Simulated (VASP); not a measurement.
# ScGePd (P-62m) in VASP: further runs

The runs below take ScGePd through single point, with PBEsol, LDA.

Everything below comes from runs of VASP 6.6.1. Logs are shortened: lines on timing, memory, paths and dates and some standing lists are left out, and cuts for length are marked.

### Step 1. The cell of the first run

It takes space group P-62m (No. 189, hexagonal). Conventional cell: a = 6.729 Å, b = 6.729 Å, c = 3.938 Å, α = 90.00°, β = 90.00°, γ = 120.00°. Sc (site symmetry m2m) has 5 Ge at 2.81 to 2.85 Å and 6 Pd at 2.96 to 3.17 Å and 4 Sc at 3.48 Å within 3.7 Å. Within 3.4 Å of Ge (site symmetry -6) lie 3 Pd at 2.58 Å and 6 Sc at 2.81 Å. Ge (site symmetry -62m) has 6 Pd at 2.58 Å and 3 Sc at 2.85 Å within 3.4 Å. Pd (site symmetry m2m) has 4 Ge at 2.58 Å and 2 Pd at 2.90 Å and 6 Sc at 2.96 to 3.17 Å within 3.4 Å.

### Step 2. Single point, PBEsol

The input, INCAR:

```
PREC     = Accurate       # precision mode
ENCUT    = 520            # plane-wave cutoff, eV
EDIFF    = 1E-6           # SCF threshold, eV
ISMEAR   = 0              # smearing method
SIGMA    = 0.05           # smearing width, eV
LREAL    = False          # projectors in reciprocal space
LASPH    = True           # aspherical terms in the spheres
NELM     = 60             # most SCF steps
ALGO     = Fast           # electronic algorithm
ISIF     = 2              # what is computed and relaxed
LWAVE    = False          # write WAVECAR
LCHARG   = False          # write CHGCAR
GGA      = PS             # functional
NBANDS   = 62             # bands
```

The input, KPOINTS:

```
regular mesh
0
Gamma
  6 6 8
```

The input, POSCAR:

```
ScGePd
1.0
    6.7288776322      0.0000000000      0.0000000000
   -3.3644388161      5.8273789684      0.0000000000
    0.0000000000      0.0000000000      3.9378605000
Sc Ge Pd
3 3 3
Direct
    0.0000000000      0.5766153500      0.0000000000
    0.4233846500      0.4233846500      0.0000000000
    0.5766153500      0.0000000000      0.0000000000
    0.3333333300      0.6666666700      0.5000000000
    0.6666666700      0.3333333300      0.5000000000
    0.0000000000      0.0000000000      0.0000000000
    0.0000000000      0.2487697200      0.5000000000
    0.7512302800      0.7512302800      0.5000000000
    0.2487697200      0.0000000000      0.5000000000
```

Potentials or basis: VASP PAW PBE potentials, release 64 (Sc_sv, Ge_d, Pd).

Run with:

```console
$ cat potpaw_PBE.64/Sc_sv/POTCAR potpaw_PBE.64/Ge_d/POTCAR potpaw_PBE.64/Pd/POTCAR > POTCAR
$ mpirun -np 1 vasp_std > vasp.out
```

OUTCAR:

```text
PREC = Accurate
   ENCUT = 520
   EDIFF = 1E-6
   ISMEAR = 0
   LREAL = False
   LASPH = True
   NELM = 60
   ISIF = 2
   GGA = PS

 ion  position               nearest neighbor table
   1  0.000  0.577  0.000-   4 2.81   4 2.81   5 2.81   5 2.81   6 2.85   7 2.96   7 2.96   9 3.17
                             9 3.17   8 3.17   8 3.17
   2  0.423  0.423  0.000-   4 2.81   4 2.81   5 2.81   5 2.81   6 2.85   8 2.96   8 2.96   9 3.17
                             9 3.17   7 3.17   7 3.17
   3  0.577  0.000  0.000-   5 2.81   5 2.81   4 2.81   4 2.81   6 2.85   9 2.96   9 2.96   7 3.17
                             7 3.17   8 3.17   8 3.17
   4  0.333  0.667  0.500-   9 2.58   7 2.58   8 2.58   1 2.81   1 2.81   3 2.81   3 2.81   2 2.81
                             2 2.81
   5  0.667  0.333  0.500-   7 2.58   9 2.58   8 2.58   3 2.81   3 2.81   1 2.81   1 2.81   2 2.81
                             2 2.81
   6  0.000  0.000  0.000-   7 2.58   8 2.58   7 2.58   8 2.58   9 2.58   9 2.58   1 2.85   2 2.85
                             3 2.85
   7  0.000  0.249  0.500-   5 2.58   4 2.58   6 2.58   6 2.58   8 2.90   9 2.90   1 2.96   1 2.96
                             3 3.17   3 3.17   2 3.17   2 3.17
   8  0.751  0.751  0.500-   5 2.58   4 2.58   6 2.58   6 2.58   7 2.90   9 2.90   2 2.96   2 2.96
                             3 3.17   3 3.17   1 3.17   1 3.17
   9  0.249  0.000  0.500-   4 2.58   5 2.58   6 2.58   6 2.58   8 2.90   7 2.90   3 2.96   3 2.96
                             1 3.17   2 3.17   1 3.17   2 3.17

  LATTYP: Found a hexagonal cell.
 ALAT       =     6.7288776322
 C/A-ratio  =     0.5852180282

  Lattice vectors:

 A1 = (   6.7288776322,   0.0000000000,   0.0000000000)
 A2 = (  -3.3644388161,   5.8273789684,   0.0000000000)
 A3 = (   0.0000000000,   0.0000000000,   3.9378605000)

Analysis of symmetry for initial positions (statically):
=====================================================================
 Subroutine PRICEL returns:
 Original cell was already a primitive cell.

 Routine SETGRP: Setting up the symmetry group for a
 hexagonal supercell.

 Subroutine GETGRP returns: Found 12 space group operations
 (whereof 12 operations were pure point group operations)
 out of a pool of 24 trial point group operations.

The static configuration has the point symmetry D_3h.

Analysis of symmetry for dynamics (positions and initial velocities):
=====================================================================
 Subroutine PRICEL returns:
 Original cell was already a primitive cell.

 Routine SETGRP: Setting up the symmetry group for a
 hexagonal supercell.

 Subroutine GETGRP returns: Found 12 space group operations
 (whereof 12 operations were pure point group operations)
 out of a pool of 24 trial point group operations.

The dynamic configuration has the point symmetry D_3h.

 Subroutine INISYM returns: Found 12 space group operations
 (whereof 12 operations are pure point group operations),
 and found     1 'primitive' translations

----------------------------------------------------------------------------------------

                                     Primitive cell

  volume of cell :     154.4103

  direct lattice vectors                    reciprocal lattice vectors
     6.728877632  0.000000000  0.000000000     0.148613194  0.085801868  0.000000000
    -3.364438816  5.827378968  0.000000000     0.000000000  0.171603736  0.000000000
     0.000000000  0.000000000  3.937860500     0.000000000  0.000000000  0.253945004

  length of vectors
     6.728877632  6.728877632  3.937860500     0.171603736  0.171603736  0.253945004

  position of ions in fractional coordinates (direct lattice)
     1.000000000  0.576615350  0.000000000
     0.423384650  0.423384650  0.000000000
     0.576615350  0.000000000  0.000000000
     0.333333330  0.666666670  0.500000000
     0.666666670  0.333333330  0.500000000
     0.000000000  0.000000000  0.000000000
     1.000000000  0.248769720  0.500000000
     0.751230280  0.751230280  0.500000000
     0.248769720  0.000000000  0.500000000

  ion indices of the primitive-cell ions
   primitive index   ion index
                 1           1
                 2           2
                 3           3
                 4           4
                 5           5
                 6           6
                 7           7
                 8           8
                 9           9

----------------------------------------------------------------------------------------

 KPOINTS: regular mesh

Automatic generation of k-mesh.
 Grid dimensions read from file:
 generate k-points for:    6    6    8

 Generating k-lattice:

  Cartesian coordinates                     Fractional coordinates (reciprocal lattice)
     0.024768866  0.014300311  0.000000000     0.166666667  0.000000000  0.000000000
     0.000000000  0.028600623  0.000000000     0.000000000  0.166666667  0.000000000
     0.000000000  0.000000000  0.031743125     0.000000000  0.000000000  0.125000000

  Length of vectors
     0.028600623  0.028600623  0.031743125

  Shift w.r.t. Gamma in fractional coordinates (k-lattice)
     0.000000000  0.000000000  0.000000000

 Subroutine IBZKPT returns following result:
 ===========================================

 Found     35 irreducible k-points:

 Following reciprocal coordinates:
            Coordinates               Weight
  0.000000  0.000000  0.000000      1.000000
  0.166667 -0.000000  0.000000      6.000000
  0.333333  0.000000  0.000000      6.000000
  0.500000 -0.000000  0.000000      3.000000
  0.166667  0.166667  0.000000      6.000000
  0.333333  0.166667  0.000000     12.000000
[... 16 lines left out ...]
  0.166667 -0.000000  0.375000     12.000000
  0.333333  0.000000  0.375000     12.000000
 [... further k-points ...]
   k-points           NKPTS =     35   k-points in BZ     NKDIM =     35   number of bands    NBANDS=     62
   number of dos      NEDOS =    301   number of ions     NIONS =      9
   total plane-waves  NPLWV =  75000
   dimension x,y,z NGX =    50 NGY =   50 NGZ =   30
   dimension x,y,z NGXF=   100 NGYF=  100 NGZF=   60
   ions per type =               3   3   3
   NGX,Y,Z   is equivalent  to a cutoff of  12.35, 12.35, 12.67 a.u.
   NGXF,Y,Z  is equivalent  to a cutoff of  24.71, 24.71, 25.33 a.u.
 SYSTEM =  unknown system
   PREC   = accura    normal or accurate (medium, high low for compatibility)
   ISTART =      0    job   : 0-new  1-cont  2-samecut
   ICHARG =      2    charge: 1-file 2-atom 10-const
   ISPIN  =      1    spin polarized calculation?
   LNONCOLLINEAR =      F non collinear calculations
   LSORBIT =      F    spin-orbit coupling
   LASPH  =      T    aspherical Exc in radial PAW
   ENCUT  =  520.0 eV  38.22 Ry    6.18 a.u.  12.51 12.51  7.32*2*pi/ulx,y,z
   NELM   =     60;   NELMIN=  2; NELMDL= -5     # of ELM steps
   EDIFF  = 0.1E-05   stopping-criterion for ELM
   LREAL  =      F    real-space projection
   EDIFFG = 0.1E-04   stopping-criterion for IOM
   NSW    =      0    number of steps for IOM
   IBRION =     -1    ionic relax: 0-MD 1-quasi-New 2-CG
   NFREE  =      0    steps in history (QN), initial steepest desc. (CG)
   ISIF   =      2    stress and relaxation
   ISYM   =      2    0-nonsym 1-usesym 2-fastsym
   POTIM  = 0.5000    time-step for ionic-motion
   TEBEG  =    0.0;   TEEND  =   0.0 temperature during run
   PSTRESS=    0.0 pullay stress
   NELECT =     105.0000    total number of electrons
   NUPDOWN=      -1.0000    fix difference up-down
   EMIN   =  10.00;   EMAX   =-10.00  energy-range for DOS
   EFERMI =   0.00;   METHOD = LEGACY
   ISMEAR =     0;   SIGMA  =   0.05  broadening in eV -4-tet -1-fermi 0-gaus
   EFERMI_NEDOS =   21; number of points for ismear=-14 and -15
   IALGO  =     68    algorithm
   IMIX   =      4    mixing-type and parameters
     AMIX     =   0.40;   BMIX     =  1.00
     AMIX_MAG =   1.60;   BMIX_MAG =  1.00
  volume/ion in A,a.u.               =      17.16       115.78
  Fermi-wavevector in a.u.,A,eV,Ry     =   1.439613  2.720475 28.197891  2.072487
  Thomas-Fermi vector in A             =   2.558449
   LORBIT       =      0    0 simple, 1 ext, 2 COOP (PROOUT), +10 PAW based schemes
   GGA     = PS    functional components
   LHFCALC =     F    Hartree Fock is set to
   AEXX    =    0.0000 exact exchange contribution
   IVDW    =     0    specifies the selected vdW correction
   LEPSILON=     F    determine dielectric tensor
   LRPA    =     F    only Hartree local field effects (RPA)
 non-spin polarized calculation
 RMM-DIIS sequential band-by-band and
 Gauss-broadening in eV      SIGMA  =   0.05
  energy-cutoff  :      520.00
  volume of cell :      154.41
 maximum number of plane-waves:      4182
   NGX = 25   NGY = 25   NGZ = 15

 number of electron     105.0000030 magnetization

 Free energy of the ion-electron system (eV)
  ---------------------------------------------------
  ext. energy  EPLUGINS =         0.00000000
  ---------------------------------------------------
  free energy    TOTEN  =       -61.37404969 eV

  energy without entropy =      -61.36628935  energy(sigma->0) =      -61.37016952

 E-fermi :   7.3096     XC(G=0): -11.9412

 val. band max:        7.2995777992   @ k =   0.0000   0.0000   0.2500
 cond. band min:       7.3187478030   @ k =   0.5000  -0.0000   0.3750
 fundamental gap:      0.0191700039
 Fermi energy:         7.3095725227

 k-point     1 :       0.0000    0.0000    0.0000
  band No.  band energies     occupation
      1     -42.0485      2.00000
      2     -42.0342      2.00000
      3     -42.0342      2.00000
      4     -20.8304      2.00000
      5     -20.8304      2.00000
      6     -20.8213      2.00000
[... 54 lines left out ...]
     61       9.8439      0.00000
     62       9.9679      0.00000

 k-point     2 :       0.1667   -0.0000    0.0000
  band No.  band energies     occupation
      1     -42.0476      2.00000
      2     -42.0350      2.00000
      3     -42.0342      2.00000
      4     -20.8342      2.00000
      5     -20.8295      2.00000
      6     -20.8058      2.00000
[... 1429 lines left out ...]
      6     -20.8187      2.00000
[... 54 lines left out ...]
     61       9.8103      0.00000
     62      10.2139      0.00000

 [... further k-points ...]

------------------------ aborting loop because EDIFF is reached ----------------------------------------

  FORCE on cell =-STRESS in cart. coord.  units (eV):
  Direction    XX          YY          ZZ          XY          YZ          ZX
  --------------------------------------------------------------------------------------
  -------------------------------------------------------------------------------------
  Total       -3.3694477     -3.3694477     -2.7858190      0.0000000      0.0000000      0.0000000
  in kB      -34.9617433    -34.9617433    -28.9059507      0.0000000      0.0000000      0.0000000
  external PRESSURE =     -32.9431458 kB  Pullay stress =       0.0000000 kB

 VOLUME and BASIS-vectors are now :
 -----------------------------------------------------------------------------
  energy-cutoff  :      520.00
  volume of cell :      154.41
      direct lattice vectors                 reciprocal lattice vectors
     6.728877632  0.000000000  0.000000000     0.148613194  0.085801868  0.000000000
    -3.364438816  5.827378968  0.000000000     0.000000000  0.171603736  0.000000000
     0.000000000  0.000000000  3.937860500     0.000000000  0.000000000  0.253945004

 POSITION                                       TOTAL-FORCE (eV/Angst)
 -----------------------------------------------------------------------------------
     -1.93999      3.36016      0.00000         0.002303     -0.003989     -0.000000
      1.42445      2.46722      0.00000         0.002303      0.003989      0.000000
      3.87997      0.00000      0.00000        -0.004607     -0.000000      0.000000
     -0.00000      3.88492      1.96893         0.000000     -0.000000     -0.000000
      3.36444      1.94246      1.96893         0.000000     -0.000000     -0.000000
      0.00000      0.00000      0.00000         0.000000     -0.000000     -0.000000
     -0.83697      1.44968      1.96893         0.023418     -0.040561      0.000000
      2.52747      4.37770      1.96893         0.023418      0.040561     -0.000000
      1.67394      0.00000      1.96893        -0.046835     -0.000000      0.000000
 -----------------------------------------------------------------------------------
    total drift:                                0.000001      0.000001     -0.000002

  FREE ENERGIE OF THE ION-ELECTRON SYSTEM (eV)
  ---------------------------------------------------
  free  energy   TOTEN  =       -61.3740496878 eV

  energy  without entropy=      -61.3662893468  energy(sigma->0) =      -61.37016952
```

It took 4.3 min on 1 thread of Intel Xeon 6975P-C (Granite Rapids), shared host; peak memory 0.44 GiB.

What came out:

| Item | Value |
| --- | --- |
| Free energy | -61.3740 eV |
| Pressure | -3.3 GPa |
| Largest force | 0.047 eV/Å |
| Band gap on the k mesh | zero (an odd number of electrons rules out a gap without spin polarisation) |

Forces in eV/Å, atoms in the order of the input:
```
Sc   0.002 -0.004  0.000
Sc   0.002  0.004  0.000
Sc  -0.005  0.000  0.000
Ge   0.000  0.000  0.000
Ge   0.000  0.000  0.000
Ge   0.000  0.000  0.000
Pd   0.023 -0.041  0.000
Pd   0.023  0.041  0.000
Pd  -0.047  0.000  0.000
```

Caveat: the cell stands under tension; the PAW data sets were made with another functional, which shifts forces and pressure a little.

(Continued in part 2 of 2.)

The gap in the log of VASP goes by the Fermi energy; the results here count the filled bands.